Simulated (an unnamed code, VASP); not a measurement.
**Mg2Ge: VASP beside the unnamed code**

Wanted: the spread between two codes on one cell, functional and k mesh. The cell is taken from a series of runs on this material, whose earlier steps may have relaxed, scaled, displaced or heated it; both programs get it as it stands.

Program: the unnamed code. Level of theory: plane waves, with VASP 6.6.1 beside it; PBEsol. Results are calculated unless marked as measured.

## 1. The starting structure

It takes space group Fm-3m (No. 225, cubic). Conventional cell: a = 6.367 Å, b = 6.367 Å, c = 6.367 Å, α = 90.00°, β = 90.00°, γ = 90.00°. Nearest to Mg lie 4 Ge at 2.76 Å. Nearest to Ge lie 8 Mg at 2.76 Å. Farther neighbours are not listed.

## 2. The unnamed code: relaxation of cell and atoms, PBEsol

Unnamed-code runs on norm-conserving files, of PseudoDojo where its log says so.

The relaxed volume is the usual yardstick between codes: in a stiff, nearly cubic crystal its relative difference is about their pressure difference at one cell divided by the bulk modulus.

File input.yaml:

```yaml
crystal:
  lattice:
    - [0.0, 3.1832588986, 3.1832588986]
    - [3.1832588986, 0.0, 3.1832588986]
    - [3.1832588986, 3.1832588986, 0.0]
  atoms:
    - { symbol: Mg, position: [0.25, 0.25, 0.25] }
    - { symbol: Mg, position: [0.75, 0.75, 0.75] }
    - { symbol: Ge, position: [0.0, 0.0, 0.0] }
kpoints:
  mp_grid: { grid: [10, 10, 10] }
hamiltonian:
  xc: pbesol
  pseudopotentials: { kind: nc, accuracy: standard }
scf:
  occupations: { method: gaussian, width: 0.01 }
output:
  forces: true
  stress: true
  eigenvalues: true
relax:
  adjacent_minimum: "off"
  f_tol: 0.001
  max_steps: 60
  cell: { stress_tol: 0.01 }
```

Started as:

```console
$ dft run input.yaml --threads 4 --pin off --max-ram 7168MiB --backend cpu --events-out ev --progress --plain --runs-dir out
```

Numbers of over 12 decimals in the logs are rounded to 6 here.

The program printed:

```text
Engine: dft, aarch64-unknown-linux-gnu
Pseudopotentials: kind: nc
Pseudopotential: Mg, nc, valence charge 10, recommended cutoff 1142.878222 eV (normal), Mg.nc.paw (PseudoDojo's, or run here from an input of PseudoDojo's; its table is named by hamiltonian.pseudopotentials.accuracy)
Pseudopotential: Ge, nc, valence charge 14, recommended cutoff 1061.244064 eV (normal), Ge.nc.paw (PseudoDojo's, or run here from an input of PseudoDojo's; its table is named by hamiltonian.pseudopotentials.accuracy)
Functional definition: PBEsol
  exchange = pbesol_x
  correlation = pbesol_c
Crystal: 3 atoms, lattice volume = 64.513 Å³
Basis set: ecut = 1142.878222 eV, 5673 PW (Γ), exchange–correlation on 100×100×100 points (8 copies of the dense FFT grid, shifted against one another)
Bands: 21, of which v1, the nominal top of the filled ones, is band 17 counted from 1 (16 counted from 0)
Symmetry: 48 space group operations
Space group: Fm-3m (ITA 225), of the structure as read, at distance tolerance 4.0e-5 Å
k-points: 47 of 1000
Non-local potential: Mg, projectors of the file, l = 0: 2, l = 1: 2
Non-local potential: Ge, projectors of the file, l = 0: 2, l = 1: 2, l = 2: 2
Initial density: superposition of atomic densities (chi_scale 0.1, normalization cell, long waves kept (reshape's long-wave potential 0.00 eV rms))
Initial wavefunctions: pseudopotential atomic-orbital guess
Functional: x = pbesol(κ = 0.804, μ = 0.123457), c = pbesol(β = 0.046)
SCF iter   1: F=—  HF=-5656.012870 eV  |F-HF|=—  |Δ(HF+E_count)|=         —  Δρ=4.46e-2  dr2=7.75e-1  ethr=3.10e-3  ⟨swp⟩=6.1  Hψ=4778  notcnv=0
preconditioner: auto → none  [insulator: Δε(μ)=0.193 eV  Ē_g=7.451 eV  σ=0.010 eV  W_gap=1.00  n_scr=14 (ndim 8)  ℏωp=13.1 eV  f_vac=0.000  D(μ)=0.00/eV (n_scr^D=0)  ε∞_Penn≈4.1]
SCF iter   2: F=—  HF=-5655.746116 eV  |F-HF|=—  |Δ(HF+E_count)|=   2.67e-1  Δρ=1.48e-2  dr2=1.04e-1  ethr=2.28e-3  ⟨swp⟩=2.0  Hψ=1972  notcnv=0
SCF iter   3: F=—  HF=-5655.728560 eV  |F-HF|=—  |Δ(HF+E_count)|=   1.76e-2  Δρ=3.49e-3  dr2=5.28e-3  ethr=3.05e-4  ⟨swp⟩=2.2  Hψ=1354  notcnv=0
SCF iter   4: F=—  HF=-5655.727544 eV  |F-HF|=—  |Δ(HF+E_count)|=   1.02e-3  Δρ=1.25e-3  dr2=3.71e-4  ethr=1.55e-5  ⟨swp⟩=3.0  Hψ=1720  notcnv=0
SCF iter   5: F=—  HF=-5655.727571 eV  |F-HF|=—  |Δ(HF+E_count)|=   2.70e-5  Δρ=9.16e-5  dr2=1.91e-6  ethr=1.09e-6  ⟨swp⟩=3.0  Hψ=1421  notcnv=0
SCF iter   6: F=—  HF=-5655.727636 eV  |F-HF|=—  |Δ(HF+E_count)|=   6.49e-5  Δρ=7.72e-6  dr2=1.30e-8  ethr=2.94e-10  ⟨swp⟩=6.9  Hψ=4759  notcnv=0
SCF iter   7: F=-5655.727636 eV  HF=-5655.727636 eV  |F-HF|=2.11e-10  |Δ(HF+E_count)|=   7.29e-9  Δρ=1.24e-6  dr2=3.15e-10  ethr=3.84e-11  ⟨swp⟩=1.0  Hψ=2963  notcnv=0
SCF 1 converged in 7 iterations: F = -5655.727636 eV  dr2 = 3.15e-10
relax step   1: F+E_penalty+E_count = -5655.72763578 eV  Δ(F+E_penalty+E_count) = +0.000e0 eV  max|allowed force component| = 2.159e-17 eV/Å  Δτ_max = 0.0000 Å  P = -0.003 GPa  Ω = 64.513 Å³  (7 SCF iters, dr2 threshold 1.00e-7 eV, accepted)
Initial density: handed on by an earlier stage of this run
Initial wavefunctions: pseudopotential atomic-orbital guess (no wavefunctions were taken with the density)
iter 1 solved again at ethr=2.40e-8 eV; its pass at ethr=3.10e-3 eV (dr2=8.15e-6 eV) is discarded
SCF iter   1: F=—  HF=-5655.727558 eV  |F-HF|=—  |Δ(HF+E_count)|=         —  Δρ=2.67e-6  dr2=8.41e-10  ethr=2.40e-8  ⟨swp⟩=4.3  Hψ=8101  notcnv=0
preconditioner: auto → none  [insulator: Δε(μ)=0.079 eV  Ē_g=7.437 eV  σ=0.010 eV  W_gap=1.00  n_scr=14 (ndim 8)  ℏωp=13.1 eV  f_vac=0.023  D(μ)=0.00/eV (n_scr^D=0)  ε∞_Penn≈4.1]
SCF iter   2: F=—  HF=-5655.727636 eV  |F-HF|=—  |Δ(HF+E_count)|=   7.79e-5  Δρ=9.36e-7  dr2=5.88e-11  ethr=2.47e-12  ⟨swp⟩=3.8  Hψ=2645  notcnv=0
SCF iter   3: F=—  HF=-5655.727636 eV  |F-HF|=—  |Δ(HF+E_count)|=  4.55e-12  Δρ=5.19e-7  dr2=1.37e-11  ethr=1.00e-12  ⟨swp⟩=1.0  Hψ=987  notcnv=0
SCF iter   4: F=—  HF=-5655.727636 eV  |F-HF|=—  |Δ(HF+E_count)|=  3.64e-12  Δρ=5.78e-8  dr2=1.65e-12  ethr=1.00e-12  ⟨swp⟩=1.0  Hψ=987  notcnv=0
SCF iter   5: F=-5655.727636 eV  HF=-5655.727636 eV  |F-HF|=2.73e-12  |Δ(HF+E_count)|=  1.82e-12  Δρ=4.07e-8  dr2=1.37e-13  ethr=1.00e-12  ⟨swp⟩=6.0  Hψ=3570  notcnv=0
SCF 2 converged in 5 iterations: F = -5655.727636 eV  dr2 = 1.37e-13
relax step   2: F+E_penalty+E_count = -5655.72763578 eV  Δ(F+E_penalty+E_count) = -7.822e-11 eV  max|allowed force component| = 2.159e-17 eV/Å  Δτ_max = 0.0000 Å  P = -0.003 GPa  Ω = 64.513 Å³  stress off target by 3.23e-3 GPa  SCF on the basis re-selected at this cell (its energy is not comparable with the rows above)  (5 SCF iters)
basis re-selected at this cell: Δ(F+E_penalty+E_count) = -7.822e-11 eV, ΔP = -0.000 GPa vs the last step (what re-selecting the basis moved, of the pressure what is left beyond the Pulay correction that the steps carried, after the strain that the cell walked since its last selection, with what the two solves' SCF thresholds leave and, on support functions, any second-order correction that the steps lacked; it is no  [...]
SCF converged after 5 iterations
Free energy (F): -5655.727636 eV
Harris-Foulkes:  -5655.727636 eV  (|F-HF|=2.73e-12)
Internal energy: -5655.727636 eV  (E = F + TS)
E sigma→0 (E₀):  -5655.727636 eV
Fermi energy:    7.243660 eV
--- Per-component energies (eV) ---
  E_band       = -840.001660
  E_kinetic    = 3665.014288
  E_local      = -5178.849877  (includes V_loc(G=0)·N_el)
  E_nonlocal   = -2266.867007
  E_hartree    = 1944.922578
  E_xc         = -1012.362619
  E_vxc        = -949.144229  (∫ρ·V_xc dr)
  E_ewald      = -2807.584998
  E_smearing   = -0.000000  (= −TS)
  E_closure    = 0.000000  (closes the sum)
  Σ components = -5655.727636   (vs F -5655.727636, Δ=0.00e0)
--- Forces (eV/Å), atoms counted from 1 ---
  atom   1  Mg     0.00000000     0.00000000    -0.00000000
  atom   2  Mg    -0.00000000     0.00000000    -0.00000000
  atom   3  Ge    -0.00000000     0.00000000    -0.00000000
  max |Σ_I F_I| component: 1.85e-17 eV/Å
--- Stress (GPa, compression-positive) ---
       -0.003225      -0.000000      -0.000000
       -0.000000      -0.003225      -0.000000
        0.000000       0.000000      -0.003225
  P = ⅓ Tr σ = -0.0032 GPa (-0.032 kbar)
--- Band table (eV; the first three rows and the last of 47) ---
  k-point 0: bands = [... 13 lower, -2.5954, 7.2043, 7.2043, 7.2043, 8.2169, 10.0299, 10.0299, 10.0299]
  k-point 1: bands = [... 13 lower, -2.5112, 6.1884, 7.0974, 7.0974, 8.7850, 10.2230, 10.2230, 10.2978]
  k-point 2: bands = [... 13 lower, -2.2686, 4.8188, 6.8709, 6.8709, 8.7445, 10.4960, 10.4960, 11.3810]
  k-point 46: bands = [... 13 lower, -0.8557, 3.2062, 3.8670, 4.5124, 9.4041, 10.0938, 11.5472, 12.0024]
--- Relaxed structure (1 steps of the walk, 1 accepted, 1 SCFs on fresh bases) ---
  F+E_penalty+E_count = -5655.72763578 eV   max|allowed force component| = 2.159e-17 eV/Å   (the final SCF, on the basis selected at the relaxed cell)
  cell:  # Å, volume = 64.5128 Å³
    - [0.0, 3.1832588986, 3.1832588986]
    - [3.1832588986, 0.0, 3.1832588986]
    - [3.1832588986, 3.1832588986, 0.0]
  atoms:
    - { symbol: Mg, position: [0.25, 0.25, 0.25] }
    - { symbol: Mg, position: [0.75, 0.75, 0.75] }
    - { symbol: Ge, position: [0.0, 0.0, 0.0] }
```

Wall time 5.3 s (4 threads of Arm Neoverse V2, shared host); peak memory 0.59 GiB.

## 3. VASP: relaxation of cell and atoms, PBEsol

The same cell, functional, mesh and smearing now go to VASP, with its own data sets.

Lines of VASP's logs that name or quote its potential files are left out.

File INCAR:

```
SYSTEM = Mg2Ge
PREC = Accurate
ENCUT = 600
EDIFF = 1E-07
NELM = 120
ISMEAR = 0
SIGMA = 0.01
LREAL = .FALSE.
ALGO = Normal
GGA = PS
NBANDS = 15
LORBIT = 11
LWAVE = .FALSE.
LCHARG = .FALSE.
ISIF = 3
IBRION = 2
NSW = 80
EDIFFG = -0.005
LASPH = .TRUE.
GGA_COMPAT = .FALSE.
NELMIN = 4
KPAR = 2
```

File POSCAR:

```
Mg2Ge
1.0
    0.0000000000      3.1832590000      3.1832590000
    3.1832590000      0.0000000000      3.1832590000
    3.1832590000      3.1832590000      0.0000000000
Mg Ge
2 1
Direct
    0.2500000000      0.2500000000      0.2500000000
    0.7500000000      0.7500000000      0.7500000000
    0.0000000000      0.0000000000      0.0000000000
```

File KPOINTS:

```
Automatic mesh
0
Gamma
10 10 10
0 0 0
```

PAW data sets: Mg and Ge_d (PBE family, release 64).

Started as:

```console
$ mpirun -np 2 vasp_std
```

The program printed:

```text
[banner, memory and clock lines left out]
running    2 mpi-ranks, on    1 nodes
 distrk:  each k-point on    1 cores,    2 groups
 distr:  one band on    1 cores,    1 groups

 POSCAR found type information on POSCAR MgGe
 POSCAR found :  2 types and       3 ions
|                                                                             |
|               ----> ADVICE to this user running VASP <----                  |
|                                                                             |
|     You enforced a specific xc type in the INCAR file but a different       |
|     [... a line on the potential file left out ...]
|     I HOPE YOU KNOW WHAT YOU ARE DOING!                                     |
|                                                                             |

 LDA part: xc-table for (Slater+PW92), standard interpolation
 POSCAR, INCAR and KPOINTS ok, starting setup
 FFT: planning ... GRIDC
 FFT: planning ... GRID_SOFT
 FFT: planning ... GRID
 WAVECAR not read
 entering main loop
       N       E                     dE             d eps       ncg     rms          rms(c)
DAV:   1     0.898100882903E+02    0.89810E+02   -0.95172E+03  1480   0.217E+03
DAV:   2     0.232430729639E+01   -0.87486E+02   -0.83945E+02  1494   0.478E+02
DAV:   3    -0.943675840261E+01   -0.11761E+02   -0.11716E+02  1816   0.100E+02
DAV:   4    -0.976567014260E+01   -0.32891E+00   -0.32887E+00  1648   0.170E+01
DAV:   5    -0.977294867309E+01   -0.72785E-02   -0.72784E-02  1863   0.278E+00    0.331E+00
DAV:   6    -0.934006792906E+01    0.43288E+00   -0.48097E-01  1746   0.340E+00    0.169E+00
DAV:   7    -0.924736751511E+01    0.92700E-01   -0.26826E-01  1788   0.341E+00    0.513E-01
DAV:   8    -0.924594904137E+01    0.14185E-02   -0.18320E-02  1753   0.207E+00    0.113E-01
DAV:   9    -0.924560693908E+01    0.34210E-03   -0.17057E-03  1830   0.736E-01    0.304E-02
DAV:  10    -0.924559568355E+01    0.11256E-04   -0.70608E-05  1676   0.609E-02    0.808E-03
DAV:  11    -0.924559974557E+01   -0.40620E-05   -0.14809E-05  1684   0.361E-02    0.499E-03
DAV:  12    -0.924559932652E+01    0.41905E-06   -0.23864E-06  1753   0.173E-02    0.131E-03
DAV:  13    -0.924559934657E+01   -0.20054E-07   -0.21185E-07  1557   0.264E-03
   1 F= -.92455993E+01 E0= -.92455993E+01  d E =-.924560E+01
 curvature:   0.00 expect dE= 0.000E+00 dE for cont linesearch  0.000E+00
 trial: gam= 0.00000 g(F)=  0.635E-49 g(S)=  0.165E-03 ort = 0.000E+00 (trialstep = 0.100E+01)
 search vector abs. value=  0.165E-03
 bond charge predicted
       N       E                     dE             d eps       ncg     rms          rms(c)
DAV:   1    -0.924698775697E+01   -0.13884E-02   -0.17512E-02  1774   0.224E+00    0.204E-01
DAV:   2    -0.924596999250E+01    0.10178E-02   -0.16453E-03  1732   0.672E-01    0.103E-01
DAV:   3    -0.924570064042E+01    0.26935E-03   -0.35509E-04  1753   0.265E-01    0.311E-02
DAV:   4    -0.924567297192E+01    0.27668E-04   -0.26400E-05  1774   0.773E-02    0.112E-02
DAV:   5    -0.924567262867E+01    0.34325E-06   -0.77224E-07  1754   0.865E-03    0.397E-03
DAV:   6    -0.924567272793E+01   -0.99262E-07   -0.10160E-07   818   0.544E-03
   2 F= -.92456727E+01 E0= -.92456727E+01  d E =-.733814E-04
 trial-energy change:   -0.000073  1 .order   -0.000080   -0.000165    0.000004
 step:   0.9657(harm=  0.9736)  dis= 0.00000  next Energy=    -9.245673 (dE=-0.735E-04)
 reached required accuracy - stopping structural energy minimisation
```

From OUTCAR (step 3):

```text
ion  position               nearest neighbor table
   1  0.250  0.250  0.250-   3 2.76   3 2.76   3 2.76   3 2.76   2 3.18   2 3.18   2 3.18   2 3.18
                             2 3.18   2 3.18
   2  0.750  0.750  0.750-   3 2.76   3 2.76   3 2.76   3 2.76   1 3.18   1 3.18   1 3.18   1 3.18
                             1 3.18   1 3.18
   3  0.000  0.000  0.000-   2 2.76   2 2.76   2 2.76   1 2.76   2 2.76   1 2.76   1 2.76   1 2.76

  LATTYP: Found a face centered cubic cell.
 ALAT       =     6.3665180000

 Subroutine GETGRP returns: Found 48 space group operations
 (whereof 48 operations were pure point group operations)

The static configuration has the point symmetry O_h .

 Found     47 irreducible k-points:

   k-points           NKPTS =     47   k-points in BZ     NKDIM =     47   number of bands    NBANDS=     15

   dimension x,y,z NGX =    36 NGY =   36 NGZ =   36
   dimension x,y,z NGXF=    72 NGYF=   72 NGZF=   72

   ENCUT  =  600.0 eV  44.10 Ry    6.64 a.u.   8.99  8.99  8.99*2*pi/ulx,y,z

   NELECT =      18.0000    total number of electrons

 k-points in reciprocal lattice and weights: Automatic mesh
   0.00000000  0.00000000  0.00000000       0.001
   0.10000000  0.00000000  0.00000000       0.008
   0.20000000  0.00000000  0.00000000       0.008
   0.30000000  0.00000000  0.00000000       0.008
   0.40000000  0.00000000  0.00000000       0.008
   0.50000000  0.00000000  0.00000000       0.004
   0.10000000  0.10000000  0.00000000       0.006
   0.20000000  0.10000000  0.00000000       0.024
   0.30000000  0.10000000  0.00000000       0.024
[...]
-0.30000000  0.40000000  0.20000000       0.024
  -0.30000000  0.50000000  0.20000000       0.012

 average (electrostatic) potential at core
       1 -38.0580       2 -38.0580       3 -74.4885

 E-fermi :   3.5445

 k-point     1 :       0.0000    0.0000    0.0000
  band No.  band energies     occupation
    ...
      5     -20.1114      2.00000
      6      -6.2969      2.00000
      7       3.5041      2.00000
      8       3.5041      2.00000
      9       3.5041      2.00000
     10       4.5513      0.00000
     11       6.3517      0.00000
     12       6.3517      0.00000
     13       6.3517      0.00000
     14       9.6341      0.00000
    ...

 k-point     2 :       0.1000    0.0000    0.0000
  band No.  band energies     occupation
    ...
      5     -20.1114      2.00000
      6      -6.2127      2.00000
      7       2.4944      2.00000
      8       3.3979      2.00000
      9       3.3979      2.00000
     10       5.1143      0.00000
     11       6.5440      0.00000
     12       6.5440      0.00000
     13       6.6195      0.00000
     14       8.9879      0.00000
    ...

 k-point     3 :       0.2000    0.0000    0.0000
  band No.  band energies     occupation
    ...
      5     -20.1113      2.00000
      6      -5.9700      2.00000
      7       1.1233      2.00000
      8       3.1725      2.00000
      9       3.1725      2.00000
     10       5.0729      0.00000
     11       6.8137      0.00000
     12       6.8137      0.00000
     13       7.7072      0.00000
     14       8.6064      0.00000
    ...

  Total        0.0015848      0.0015848      0.0015848     -0.0000000      0.0000000      0.0000000
  in kB        0.0394685      0.0394685      0.0394685     -0.0000000      0.0000000      0.0000000
  external PRESSURE =       0.0394685 kB  Pullay stress =       0.0000000 kB

  energy-cutoff  :      600.00
  volume of cell :       64.33
      direct lattice vectors                 reciprocal lattice vectors
    -0.000000000  3.180268522  3.180268522    -0.157219429  0.157219429  0.157219429
     3.180268522 -0.000000000  3.180268522     0.157219429 -0.157219429  0.157219429
     3.180268522  3.180268522  0.000000000     0.157219429  0.157219429 -0.157219429

 POSITION                                       TOTAL-FORCE (eV/Angst)
 -----------------------------------------------------------------------------------
      1.59013      1.59013      1.59013         0.000000      0.000000      0.000000
      4.77040      4.77040      4.77040        -0.000000     -0.000000     -0.000000
      3.18027      3.18027      6.36054         0.000000     -0.000000     -0.000000
 -----------------------------------------------------------------------------------
    total drift:                                0.000000      0.000000      0.000000

  FREE ENERGIE OF THE ION-ELECTRON SYSTEM (eV)
  ---------------------------------------------------
  free  energy   TOTEN  =        -9.2456727279 eV

  energy  without entropy=       -9.2456727279  energy(sigma->0) =       -9.24567273

 reached required accuracy - stopping structural energy minimisation

 total charge
# of ion       s       p       d       tot
------------------------------------------
    1        0.182   0.140   0.024   0.345
    2        0.182   0.140   0.024   0.345
    3        1.116   1.378   9.963  12.457
--------------------------------------------------
tot          1.480   1.657  10.011  13.148

[... 3 further parts left out ...]
```

## 4. Comparison

Known differences besides the potentials themselves: the data sets hold 34 valence electrons in the unnamed code (on norm-conserving files, of PseudoDojo where its log says so) and 18 in VASP; the cutoff is 1142.88 eV in the unnamed code and 600 eV in VASP; the unnamed code adds a Pulay correction to the stress that steers its cell, VASP none. Total energies have different zeros and are not compared.

Compared:

| quantity | unnamed code | VASP | difference |
| --- | --- | --- | --- |
| volume (Å³) | 64.51 | 64.33 | +0.28 % |
| edge a after relaxation, in the typed setting (Å) | 4.502 | 4.498 | +0.09 % |

(Continued in part 2 of 2.)

[Lines on the potential files, build, host, timing and source positions are cut from VASP's logs without a mark.]

[Logs are printed without paths, hosts, clocks, repeated set-up lines and the standing remarks that a program may print on its own settings, such as how far it seeks lower states.]

[Hosts, paths, dates, database ids (printed as entryN), source tags and the programs' standing remarks are cut or masked in the printed files.]

[VASP runs that did not converge can be left out without a line of their own.]
